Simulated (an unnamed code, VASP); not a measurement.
# ZrO2: VASP beside the unnamed code, part 2 of 2

One calculation is typed for both programs; each brings its own data sets and cutoff. How far apart do they land?  The cell comes out of the VASP series on this material, whose earlier steps may have relaxed, scaled or displaced it; both programs get it as it stands.

VASP 6.6.1 and the unnamed code.

So far. Step 4 (Comparison): The walks stopped with -0.02 GPa left in the unnamed code and -0.01 GPa in VASP; each walk ends within a tolerance, so the volume difference is uncertain by about these residues over the bulk modulus, most in soft cells.

## 5. VASP: zone-centre phonons, LDA

Level of this step: LDA; plane waves and PAW (Zr_sv, O) (VASP).

Second derivatives magnify differences that forces hide, and they need a tight electronic threshold. The cell compared in this pair holds 30.88 Å³, against 31.82 Å³ for the pair before.

File INCAR:

```
SYSTEM = ZrO2
PREC = Accurate
ENCUT = 560
EDIFF = 1E-08
NELM = 100
ISMEAR = 0
SIGMA = 0.03
LREAL = .FALSE.
ALGO = Normal
GGA = CA
NBANDS = 18
LASPH = .TRUE.
LORBIT = 11
LWAVE = .FALSE.
LCHARG = .FALSE.
KPAR = 4
IBRION = 8
LEPSILON = .TRUE.
LPEAD = .TRUE.
ISIF = 2
```

File POSCAR:

```
ZrO2
1.0
    0.0000000000      2.4900534079      2.4900534079
    2.4900534079      0.0000000000      2.4900534079
    2.4900534079      2.4900534079      0.0000000000
Zr O
1 2
Direct
    0.0000000000      0.0000000000      0.0000000000
    0.7500000000      0.7500000000      0.7500000000
    0.2500000000      0.2500000000      0.2500000000
```

File KPOINTS:

```
Automatic mesh
0
Gamma
14 14 14
0 0 0
```

Potentials, in the order of the species: Zr_sv and O (LDA family, release 64).

On the command line:

```console
$ mpirun -np 4 vasp_std
```

Numbers of over 12 decimals in the logs are rounded to 6 here.

The program printed:

```text
[... set-up lines as in an earlier step ...]
 entering main loop
       N       E                     dE             d eps       ncg     rms          rms(c)
DAV:   1     0.193165342126E+03    0.19317E+03   -0.15118E+04  3744   0.146E+03
DAV:   2    -0.280103125392E+02   -0.22118E+03   -0.21524E+03  4608   0.374E+02
DAV:   3    -0.371503803159E+02   -0.91401E+01   -0.91052E+01  5044   0.732E+01
DAV:   4    -0.374122134727E+02   -0.26183E+00   -0.26166E+00  5064   0.972E+00
[...]
DAV:  14    -0.313409937402E+02    0.73727E-07   -0.26959E-07  4908   0.407E-03    0.420E-03
DAV:  15    -0.313409937241E+02    0.16059E-07   -0.49326E-08  3966   0.227E-03    0.385E-04
DAV:  16    -0.313409937239E+02    0.20282E-09   -0.32160E-09  1890   0.484E-04
   1 F= -.31340994E+02 E0= -.31340994E+02  d E =-.140989E-39
 Linear response reoptimize wavefunctions to high precision
DAV:   1    -0.313409937240E+02   -0.63665E-10   -0.21307E-09  3114   0.304E-04
DAV:   2    -0.313409937240E+02    0.45475E-12   -0.11213E-10  1884   0.638E-05
 Linear response to external field (no local field effect), progress :
[...]
RMM:  14    -0.667045064504E+00   -0.40900E-06   -0.22704E-06 22021   0.494E-04    0.917E-05
 first order change of Fermi-energy  -0.40958E-02
 force on displaced ion       1 direction 1 :  -7.864   0.000   0.000
 Born effective charge ion    1 direction 1 :   5.751   0.000   0.000
 Linear response progress:
  Degree of freedom:   2/  2
       N       E                     dE             d eps       ncg     rms          rms(c)
RMM:   1    -0.371805895945E+00   -0.37181E+00    0.16300E-01 35104   0.358E+00
RMM:   2    -0.357977612400E+00    0.13828E-01   -0.10932E-02 28882   0.692E-01    0.230E-01
RMM:   3    -0.359455041583E+00   -0.14774E-02   -0.24677E-03 31163   0.266E-01    0.123E-01
RMM:   4    -0.361360713740E+00   -0.19057E-02   -0.94265E-04 30587   0.183E-01    0.246E-02
[...]
RMM:  15    -0.361511133455E+00   -0.19286E-07   -0.14044E-07 39370   0.490E-05    0.623E-06
RMM:  16    -0.361511161480E+00   -0.28024E-07   -0.16310E-07 38204   0.291E-05    0.492E-07
RMM:  17    -0.361511167175E+00   -0.56956E-08   -0.44391E-08 38616   0.160E-05    0.240E-07
 first order change of Fermi-energy   0.16297E-02
 force on displaced ion       2 direction 1 : -12.854  -0.000  -0.000
 Born effective charge ion    2 direction 1 :  -2.876   0.000   0.000
 Born effective charges drift removed
 Linear response finished
```

OUTCAR, selected parts (step 5):

```text
  Total        1.6916561      1.6916561      1.6916561     -0.0000000     -0.0000000      0.0000000
  in kB       87.7741603     87.7741603     87.7741603     -0.0000000     -0.0000000      0.0000000
  external PRESSURE =      87.7741603 kB  Pullay stress =       0.0000000 kB

 POSITION                                       TOTAL-FORCE (eV/Angst)
 -----------------------------------------------------------------------------------
      0.00000      0.00000      0.00000        -0.000000     -0.000000     -0.000000
      3.73508      3.73508      3.73508        -0.000000     -0.000000     -0.000000
      1.24503      1.24503      1.24503         0.000000      0.000000      0.000000
 -----------------------------------------------------------------------------------
    total drift:                                0.000000      0.000000      0.000000

 MACROSCOPIC STATIC DIELECTRIC TENSOR (including local field effects in DFT)
 ------------------------------------------------------
           5.791710    -0.000000    -0.000000
           0.000000     5.791710     0.000000
          -0.000000    -0.000000     5.791710
 ------------------------------------------------------

 MACROSCOPIC STATIC DIELECTRIC TENSOR IONIC CONTRIBUTION
 ------------------------------------------------------
          24.679142    -0.000000     0.000000
          -0.000000    24.679142    -0.000000
           0.000000    -0.000000    24.679142
 ------------------------------------------------------

[... 2 further parts left out ...]
```

## 6. The unnamed code: zone-centre phonons, LDA

The same cell, functional (in two slightly different forms) and mesh now go to the unnamed code, which takes its cutoff from its data sets.

File input.yaml:

```yaml
crystal:
  lattice:
    - [0.0, 2.4900534079, 2.4900534079]
    - [2.4900534079, 0.0, 2.4900534079]
    - [2.4900534079, 2.4900534079, 0.0]
  atoms:
    - { symbol: Zr, position: [0.0, 0.0, 0.0] }
    - { symbol: O, position: [0.75, 0.75, 0.75] }
    - { symbol: O, position: [0.25, 0.25, 0.25] }
hamiltonian:
  xc: lda
  pseudopotentials: { kind: paw }
kpoints:
  mp_grid: { grid: [14, 14, 14] }
scf:
  occupations: { method: fixed }
phonons:
  method: dfpt
  qpoints: [[0, 0, 0]]
  dielectric: true
  rigid_motions: translations
```

On the command line:

```console
$ dft run input.yaml --threads 4 --pin off --max-ram 9216MiB --backend cpu --events-out ev --progress --plain --runs-dir out
```

The program printed:

```text
[...]
Crystal: 3 atoms, lattice volume = 30.878 Å³
Basis set: ecut = 420 eV, 609 PW (Γ), exchange–correlation on 48×48×48 points (8 copies of the dense FFT grid, shifted against one another)
Bands: 16, of which v1, the nominal top of the filled ones, is band 12 counted from 1 (11 counted from 0)
Symmetry: 48 space group operations
k-points: 428 of 2744 (irreducible under 4 space group operations, time reversal used)
[...]
ω (cm⁻¹)  modes    IR ((D/Å)²/amu)
        295.49      2            64.3668
        605.64      3             0.0000
        686.87      1            32.1834
--- Phonons (arbitrary-q DFPT): 1 explicit q-point ---
  q = [0, 0, 0] (of the zone-centre solve; hermiticity 1.34e-7, symmetrization 1.08e-8): -0.00 0.00 0.00 295.49 295.49 295.49 605.64 605.64 605.64
  sum rule: each row above includes the acoustic sum rule's correction from the zone centre's row sums; it moved no ω² by more than (0.79 cm⁻¹)²
[key lines of the parts left out:]
SCF converged after 8 iterations
Free energy (F): -5193.529590 eV
Fermi energy:    12.884936 eV
```

Elapsed: 28 s, on 4 threads of Arm Neoverse V1, shared host; peak memory 1.1 GiB; 1.7 min of CPU time.

## 7. Comparison

Compared:

| quantity | unnamed code | VASP | difference |
| --- | --- | --- | --- |
| ε∞ xx | 5.78 | 5.79 | -0.17 % |
| ε∞ yy | 5.78 | 5.79 | -0.17 % |
| ε∞ zz | 5.78 | 5.79 | -0.17 % |
| Born charge of Zr1 (mean of the diagonal) (e) | 5.75 | 5.75 | 0.00 |
| Born charge of O2 (mean of the diagonal) (e) | -2.87 | -2.88 | 0.00 |
| mode 4 to 6 (cm⁻¹) | 295.5 | 300.1 | -1.52 % |
| mode 7 to 9 (cm⁻¹) | 605.6 | 608.5 | -0.48 % |

## 8. Looking for the cause

An all-electron run, which needs no data sets, serves as referee.

| run | difference in mode 4 to 6 (%) |
| --- | --- |
| as above | -1.5 |
| unnamed code's all-electron LAPW method | -1.8 |

The further unnamed-code run took 1.9 min on 4 threads of Arm Neoverse V1, shared host.

## 9. What came out

```json
{
  "difference in volume (relaxation of cell and atoms, LDA)": "-0.28 %",
  "difference in mode 4 to 6 (zone-centre phonons, LDA)": "-1.5 %"
}
```

The difference in mode 4 to 6 is -1.5 % (zone-centre phonons, LDA), within the 3 % picked in this series as the mark of a large difference. For zone-centre phonons, LDA: no further run halves the difference in mode 4 to 6; only the unnamed code's side was varied. The all-electron run, which needs no data set, lies 1.8 % from VASP and 0.23 % from the unnamed code's PAW result, so it sides with the unnamed code. Differences of this kind measure data sets and numerical settings, not the functional's error against experiment.

[Lines on the potential files, build, host, timing and source positions are cut from VASP's logs without a mark.]

[Logs are printed without paths, hosts, clocks, repeated set-up lines and the standing remarks that a program may print on its own settings, such as how far it seeks lower states.]

[Hosts, paths, dates, database ids (printed as entryN), source tags and the programs' standing remarks are cut or masked in the printed files.]
